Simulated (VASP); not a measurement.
# V2CuS4 (Fd-3m) in VASP: relaxation of cell and atoms with BLYP+D3(BJ)

Aim: the relaxation of cell and atoms of V2CuS4 with BLYP+D3(BJ).

Program: VASP 6.6.1. These are calculated values, not measurements. Logs are shortened: lines on timing, memory, paths and dates and some standing lists are left out, and cuts for length are marked.

### 1 The cell of the first run

The structure is cubic, space group Fd-3m (No. 227). The conventional cell has a = 9.872 Å, b = 9.872 Å, c = 9.872 Å, α = 90.00°, β = 90.00°, γ = 90.00°. V (site symmetry -3m) has 6 S at 2.41 Å within 3.2 Å. Within 3.0 Å of Cu (site symmetry -43m) lie 4 S at 2.24 Å. S (site symmetry 3m) has 1 Cu at 2.24 Å and 3 V at 2.41 Å within 3.0 Å.

### 2 Relaxation of cell and atoms, BLYP+D3(BJ), collinear spin, ferromagnetic start

The input, INCAR:

```
SYSTEM = V2CuS4
  PREC = Accurate
  ENCUT = 600
  EDIFF = 1E-6
  ISMEAR = 0
  SIGMA = 0.1
  LREAL = .False.
  LASPH = .True.
  NELM = 150
  ALGO = Normal
  ISIF = 3
  LWAVE = .False.
  LCHARG = .False.
  ISPIN = 2
  MAGMOM = 2 2 2 2 0 0 0 0 0 0 0 0 0 0
  LORBIT = 11
  LMAXMIX = 4
  GGA = B5
  ALDAX = 1.0
  AGGAX = 1.0
  AGGAC = 1.0
  ALDAC = 0.0
  IVDW = 12
  VDW_S6 = 1.0
  VDW_S8 = 2.6996
  VDW_A1 = 0.4298
  VDW_A2 = 4.2359
  IBRION = 2
  NSW = 80
  EDIFFG = -0.005
  KPAR = 4
```

The input, KPOINTS:

```
Automatic mesh
0
Gamma
  6 6 6
  0 0 0
```

The input, POSCAR:

```
V2CuS4
1.0
    0.0000000000      4.9362380000      4.9362380000
    4.9362380000      0.0000000000      4.9362380000
    4.9362380000      4.9362380000      0.0000000000
V Cu S
4 2 8
Direct
    0.1250000000      0.6250000000      0.6250000000
    0.6250000000      0.1250000000      0.6250000000
    0.6250000000      0.6250000000      0.6250000000
    0.6250000000      0.6250000000      0.1250000000
    0.2500000000      0.2500000000      0.2500000000
    0.0000000000      0.0000000000      0.0000000000
    0.3810736700      0.3810736700      0.8567790000
    0.8689263300      0.8689263300      0.8689263300
    0.3810736700      0.3810736700      0.3810736700
    0.3932210000      0.8689263300      0.8689263300
    0.8689263300      0.3932210000      0.8689263300
    0.8567790000      0.3810736700      0.3810736700
    0.3810736700      0.8567790000      0.3810736700
    0.8689263300      0.8689263300      0.3932210000
```

Potentials or basis: VASP PAW PBE potentials, release 64 (V_sv, Cu, S).

The run is started by

```console
$ cat potpaw_PBE.64/V_sv/POTCAR potpaw_PBE.64/Cu/POTCAR potpaw_PBE.64/S/POTCAR > POTCAR
$ mpirun -np 4 vasp_std > vasp.out
```

OUTCAR:

```text
SYSTEM = V2CuS4
   PREC = Accurate
   ENCUT = 600
   EDIFF = 1E-6
   ISMEAR = 0
   LREAL = .False.
   LASPH = .True.
   NELM = 150
   ISIF = 3
   ISPIN = 2
   LORBIT = 11
   GGA = B5
   IVDW = 12
   IBRION = 2
   NSW = 80
   EDIFFG = -0.005
 IVDW          = 12

 ion  position               nearest neighbor table
   1  0.125  0.625  0.625-   8 2.41   9 2.41   7 2.41  11 2.41  13 2.41  14 2.41
   2  0.625  0.125  0.625-   8 2.41   9 2.41   7 2.41  10 2.41  12 2.41  14 2.41
   3  0.625  0.625  0.625-   7 2.41  10 2.41  11 2.41  12 2.41  13 2.41  14 2.41
   4  0.625  0.625  0.125-   8 2.41   9 2.41  10 2.41  11 2.41  12 2.41  13 2.41
   5  0.250  0.250  0.250-   7 2.24  12 2.24  13 2.24   9 2.24
   6  0.000  0.000  0.000-  10 2.24  11 2.24  14 2.24   8 2.24
   7  0.381  0.381  0.857-   5 2.24   3 2.41   1 2.41   2 2.41
   8  0.869  0.869  0.869-   6 2.24   2 2.41   4 2.41   1 2.41
   9  0.381  0.381  0.381-   5 2.24   2 2.41   4 2.41   1 2.41
  10  0.393  0.869  0.869-   6 2.24   3 2.41   4 2.41   2 2.41
  11  0.869  0.393  0.869-   6 2.24   3 2.41   4 2.41   1 2.41
  12  0.857  0.381  0.381-   5 2.24   3 2.41   4 2.41   2 2.41
  13  0.381  0.857  0.381-   5 2.24   3 2.41   4 2.41   1 2.41
  14  0.869  0.869  0.393-   6 2.24   3 2.41   1 2.41   2 2.41

  LATTYP: Found a face centered cubic cell.
 ALAT       =     9.8724760000

  Lattice vectors:

 A1 = (   0.0000000000,   4.9362380000,   4.9362380000)
 A2 = (   4.9362380000,   0.0000000000,   4.9362380000)
 A3 = (   4.9362380000,   4.9362380000,   0.0000000000)

Analysis of symmetry for initial positions (statically):
=====================================================================
 Subroutine PRICEL returns:
 Original cell was already a primitive cell.

 Routine SETGRP: Setting up the symmetry group for a
 face centered cubic supercell.

 Subroutine GETGRP returns: Found 48 space group operations
 (whereof 24 operations were pure point group operations)
 out of a pool of 48 trial point group operations.

The static configuration has the point symmetry T_d .
 The point group associated with its full space group is O_h .

Analysis of symmetry for dynamics (positions and initial velocities):
=====================================================================
 Subroutine PRICEL returns:
 Original cell was already a primitive cell.

 Routine SETGRP: Setting up the symmetry group for a
 face centered cubic supercell.

 Subroutine GETGRP returns: Found 48 space group operations
 (whereof 24 operations were pure point group operations)
 out of a pool of 48 trial point group operations.

The dynamic configuration has the point symmetry T_d .
 The point group associated with its full space group is O_h .

Analysis of structural, dynamic, and magnetic symmetry:
=====================================================================
 Subroutine PRICEL returns:
 Original cell was already a primitive cell.

 Routine SETGRP: Setting up the symmetry group for a
 face centered cubic supercell.

 Subroutine GETGRP returns: Found 48 space group operations
 (whereof 24 operations were pure point group operations)
 out of a pool of 48 trial point group operations.

The overall configuration has the point symmetry T_d .
 The point group associated with its full space group is O_h .

 Subroutine INISYM returns: Found 48 space group operations
 (whereof 24 operations are pure point group operations),
 and found     1 'primitive' translations

----------------------------------------------------------------------------------------

                                     Primitive cell

  volume of cell :     240.5571

  direct lattice vectors                    reciprocal lattice vectors
     0.000000000  4.936238000  4.936238000    -0.101291712  0.101291712  0.101291712
     4.936238000  0.000000000  4.936238000     0.101291712 -0.101291712  0.101291712
     4.936238000  4.936238000  0.000000000     0.101291712  0.101291712 -0.101291712

  length of vectors
     6.980894727  6.980894727  6.980894727     0.175442392  0.175442392  0.175442392

  position of ions in fractional coordinates (direct lattice)
     0.125000000  0.625000000  0.625000000
     0.625000000  0.125000000  0.625000000
     0.625000000  0.625000000  0.625000000
     0.625000000  0.625000000  0.125000000
     0.250000000  0.250000000  0.250000000
     0.000000000  0.000000000  0.000000000
     0.381073670  0.381073670  0.856779000
     0.868926330  0.868926330  0.868926330
     0.381073670  0.381073670  0.381073670
     0.393221000  0.868926330  0.868926330
     0.868926330  0.393221000  0.868926330
     0.856779000  0.381073670  0.381073670
     0.381073670  0.856779000  0.381073670
     0.868926330  0.868926330  0.393221000

  ion indices of the primitive-cell ions
   primitive index   ion index
                 1           1
                 2           2
                 3           3
                 4           4
                 5           5
                 6           6
                 7           7
                 8           8
                 9           9
                10          10
                11          11
                12          12
                13          13
                14          14

----------------------------------------------------------------------------------------

 KPOINTS: Automatic mesh

Automatic generation of k-mesh.
 Grid dimensions read from file:
 generate k-points for:    6    6    6

 Generating k-lattice:

  Cartesian coordinates                     Fractional coordinates (reciprocal lattice)
    -0.016881952  0.016881952  0.016881952     0.166666667  0.000000000  0.000000000
     0.016881952 -0.016881952  0.016881952     0.000000000  0.166666667  0.000000000
     0.016881952  0.016881952 -0.016881952     0.000000000  0.000000000  0.166666667

  Length of vectors
     0.029240399  0.029240399  0.029240399

  Shift w.r.t. Gamma in fractional coordinates (k-lattice)
     0.000000000  0.000000000  0.000000000

 Subroutine IBZKPT returns following result:
 ===========================================

 Found     16 irreducible k-points:

 Following reciprocal coordinates:
            Coordinates               Weight
  0.000000  0.000000  0.000000      1.000000
  0.166667  0.000000  0.000000      8.000000
  0.333333  0.000000  0.000000      8.000000
  0.500000  0.000000  0.000000      4.000000
  0.166667  0.166667  0.000000      6.000000
  0.333333  0.166667  0.000000     24.000000
[... 8 lines left out ...]
 -0.333333  0.333333  0.166667     24.000000
 -0.333333  0.500000  0.166667     12.000000
   k-points           NKPTS =     16   k-points in BZ     NKDIM =     16   number of bands    NBANDS=     77
   number of dos      NEDOS =    301   number of ions     NIONS =     14
   total plane-waves  NPLWV = 175616
   dimension x,y,z NGX =    56 NGY =   56 NGZ =   56
   dimension x,y,z NGXF=   112 NGYF=  112 NGZF=  112
   ions per type =               4   2   8
   NGX,Y,Z   is equivalent  to a cutoff of  13.34, 13.34, 13.34 a.u.
   NGXF,Y,Z  is equivalent  to a cutoff of  26.67, 26.67, 26.67 a.u.
 SYSTEM =  V2CuS4
   PREC   = accura    normal or accurate (medium, high low for compatibility)
   ISTART =      0    job   : 0-new  1-cont  2-samecut
   ICHARG =      2    charge: 1-file 2-atom 10-const
   ISPIN  =      2    spin polarized calculation?
   LNONCOLLINEAR =      F non collinear calculations
   LSORBIT =      F    spin-orbit coupling
   LASPH  =      T    aspherical Exc in radial PAW
   ENCUT  =  600.0 eV  44.10 Ry    6.64 a.u.  13.94 13.94 13.94*2*pi/ulx,y,z
   NELM   =    150;   NELMIN=  2; NELMDL= -5     # of ELM steps
   EDIFF  = 0.1E-05   stopping-criterion for ELM
   LREAL  =      F    real-space projection
   EDIFFG = -.5E-02   stopping-criterion for IOM
   NSW    =     80    number of steps for IOM
   IBRION =      2    ionic relax: 0-MD 1-quasi-New 2-CG
   NFREE  =      1    steps in history (QN), initial steepest desc. (CG)
   ISIF   =      3    stress and relaxation
   ISYM   =      2    0-nonsym 1-usesym 2-fastsym
   POTIM  = 0.5000    time-step for ionic-motion
   TEBEG  =    0.0;   TEEND  =   0.0 temperature during run
   PSTRESS=    0.0 pullay stress
   NELECT =     122.0000    total number of electrons
   NUPDOWN=      -1.0000    fix difference up-down
   EMIN   =  10.00;   EMAX   =-10.00  energy-range for DOS
   EFERMI =   0.00;   METHOD = LEGACY
   ISMEAR =     0;   SIGMA  =   0.10  broadening in eV -4-tet -1-fermi 0-gaus
   EFERMI_NEDOS =   21; number of points for ismear=-14 and -15
   IALGO  =     38    algorithm
   IMIX   =      4    mixing-type and parameters
     AMIX     =   0.40;   BMIX     =  1.00
     AMIX_MAG =   1.60;   BMIX_MAG =  1.00
  volume/ion in A,a.u.               =      17.18       115.95
  Fermi-wavevector in a.u.,A,eV,Ry     =   1.305535  2.467104 23.190082  1.704423
  Thomas-Fermi vector in A             =   2.436398
   LORBIT       =     11    0 simple, 1 ext, 2 COOP (PROOUT), +10 PAW based schemes
   GGA     = B5    functional components
   LHFCALC =     F    Hartree Fock is set to
   AEXX    =    0.0000 exact exchange contribution
   IVDW    =    12    specifies the selected vdW correction
   LEPSILON=     F    determine dielectric tensor
   LRPA    =     F    only Hartree local field effects (RPA)
 conjugate gradient relaxation of ions
 spin polarized calculation
 Gauss-broadening in eV      SIGMA  =   0.10
  energy-cutoff  :      600.00
  volume of cell :      240.56
 maximum number of plane-waves:      8080
   NGX = 27   NGY = 27   NGZ = 27

--------------------------------------- Ionic step        1  -------------------------------------------

 number of electron     121.9999993 magnetization       5.9503550

 Free energy of the ion-electron system (eV)
  ---------------------------------------------------
  ext. energy  EPLUGINS =         0.00000000
  ---------------------------------------------------
  free energy    TOTEN  =       -77.81301935 eV

  energy without entropy =      -77.73395315  energy(sigma->0) =      -77.77348625

 E-fermi :   6.6673     XC(G=0):  -9.9915

 val. band max:        6.6573319730   @ k =  -0.3333   0.3333   0.0000
 cond. band min:       6.6713703565   @ k =  -0.3333   0.3333   0.1667
 fundamental gap:      0.0140383835
 Fermi energy:         6.6673141160

 spin component 1

 k-point     1 :       0.0000    0.0000    0.0000
  band No.  band energies     occupation
      1     -58.4367      1.00000
      2     -58.4325      1.00000
      3     -58.4325      1.00000
      4     -58.4325      1.00000
      5     -32.4896      1.00000
      6     -32.4556      1.00000
[... 1205 lines left out ...]
     72       8.2473      0.00000
     73       8.4989      0.00000
 Fermi energy:         6.6673141160

 spin component 2

 k-point     1 :       0.0000    0.0000    0.0000
  band No.  band energies     occupation
      1     -56.9593      1.00000
      2     -56.9548      1.00000
      3     -56.9548      1.00000
      4     -56.9548      1.00000
      5     -31.0413      1.00000
      6     -31.0412      1.00000
[... 1205 lines left out ...]
     72       8.8724      0.00000
     73       9.0231      0.00000
 [bands above 73 left out]

------------------------ aborting loop because EDIFF is reached ----------------------------------------

 Edisp (eV)  -12.60673

 E8    (eV) :    -8.9729
[... 303 lines left out ...]
--------------------------------------- Ionic step        7  -------------------------------------------

 number of electron     121.9999952 magnetization       5.7818928

 Free energy of the ion-electron system (eV)
  ---------------------------------------------------
  ext. energy  EPLUGINS =         0.00000000
  ---------------------------------------------------
  free energy    TOTEN  =       -77.44868982 eV

  energy without entropy =      -77.37277632  energy(sigma->0) =      -77.41073307

 E-fermi :   7.0890     XC(G=0): -10.1473

 val. band max:        7.0832224870   @ k =   0.1667   0.0000   0.0000
 cond. band min:       7.0938563958   @ k =   0.5000   0.3333   0.1667
 fundamental gap:      0.0106339088
 Fermi energy:         7.0889500873

 spin component 1

 k-point     1 :       0.0000    0.0000    0.0000
  band No.  band energies     occupation
      1     -58.0140      1.00000
      2     -58.0090      1.00000
      3     -58.0090      1.00000
      4     -58.0090      1.00000
      5     -32.0903      1.00000
      6     -32.0449      1.00000
[... 1205 lines left out ...]
     72       8.6708      0.00000
     73       8.9673      0.00000
 Fermi energy:         7.0889500873

 spin component 2

 k-point     1 :       0.0000    0.0000    0.0000
  band No.  band energies     occupation
      1     -56.6087      1.00000
      2     -56.6034      1.00000
      3     -56.6034      1.00000
      4     -56.6034      1.00000
      5     -30.6970      1.00000
      6     -30.6970      1.00000
[... 1183 lines left out ...]
     50       4.7927      1.00000
     51       5.0085      1.00000
     52       5.0
```

It took 22 min on 4 MPI ranks of AMD EPYC 9R45 (Zen 5), shared host; peak memory 0.93 GiB.

What came out:

```
Free energy                                           : -90.4898 eV
Relaxed volume                                        : 16.64 Å³/atom
Relaxed cell                                          : a = 6.907 Å, b = 6.907 Å, c = 6.907 Å, α = 60.00°, β = 60.00°, γ = 60.00°
Space group after relaxing (to 0.1 Å)                 : Fd-3m (No. 227)
Energy gained by relaxing                             : 5.0 meV/atom
Ionic steps                                           : 7
Pressure after relaxing                               : 0.0 GPa
Net moment                                            : 5.78 μB per cell
Site moments                                          : V +1.40; Cu -0.03; S -0.05 μB
Valence electrons inside the program's atomic spheres : V 11.48; Cu 10.12; S 3.79
Dispersion energy per atom                            : -0.932 eV
```

Step by step:
```csv
step,energy change (eV),largest force (eV/Å),pressure (GPa),volume (Å³)
1,0.0000,0.0220,-2.96,240.56
2,-0.0449,0.2329,1.75,229.69
3,-0.0652,0.1547,-0.02,233.55
4,-0.0652,0.1573,0.06,233.41
5,-0.0701,0.0140,0.03,233.01
6,-0.0701,0.0041,0.05,232.97
7,-0.0701,0.0010,0.02,232.96
```

Final structure:
```
V Cu S
1.0
     0.00000    4.88373    4.88373
     4.88373    0.00000    4.88373
     4.88373    4.88373    0.00000
V Cu S
4 2 8
Cartesian
  6.1047 3.6628 3.6628
  3.6628 6.1047 3.6628
  6.1047 6.1047 6.1047
  3.6628 3.6628 6.1047
  2.4419 2.4419 2.4419
  0.0000 0.0000 0.0000
  6.0503 6.0503 3.7172
  8.4921 8.4921 8.4921
  3.7172 3.7172 3.7172
  8.4921 6.1590 6.1590
  6.1590 8.4921 6.1590
  3.7172 6.0503 6.0503
  6.0503 3.7172 6.0503
  6.1590 6.1590 8.4921
```

Levels at points of the mesh, in eV from the Fermi level:
Spin up:
| k point | band 61 | band 62 | band 63 | band 64 | band 65 | band 66 | band 67 | band 68 |
| --- | --- | --- | --- | --- | --- | --- | --- | --- |
| (0.00, 0.00, 0.00) | -0.66 | -0.07 | -0.07 | -0.07 | 0.04 | 0.04 | 0.04 | 0.16 |
| (0.50, 0.00, 0.00) | -0.40 | -0.40 | -0.07 | -0.07 | 0.04 | 0.17 | 0.17 | 0.20 |
| (0.50, 0.50, 0.00) | -0.20 | -0.20 | -0.02 | -0.02 | 0.19 | 0.19 | 0.37 | 0.37 |
Spin down:
| k point | band 54 | band 55 | band 56 | band 57 | band 58 | band 59 | band 60 | band 61 | band 62 | band 63 |
| --- | --- | --- | --- | --- | --- | --- | --- | --- | --- | --- |
| (0.00, 0.00, 0.00) | -1.60 | -1.60 | -0.37 | -0.27 | -0.27 | -0.13 | -0.13 | -0.13 | 0.67 | 0.67 |
| (0.50, 0.00, 0.00) | -1.58 | -1.29 | -1.29 | -0.85 | -0.85 | 0.35 | 0.35 | 0.78 | 0.97 | 1.16 |
| (0.50, 0.50, 0.00) | -1.92 | -1.54 | -1.54 | -1.30 | -1.30 | 0.24 | 0.24 | 1.00 | 1.00 | 1.27 |

Caveat: the PAW data sets were made with another functional, which shifts forces and pressure a little.
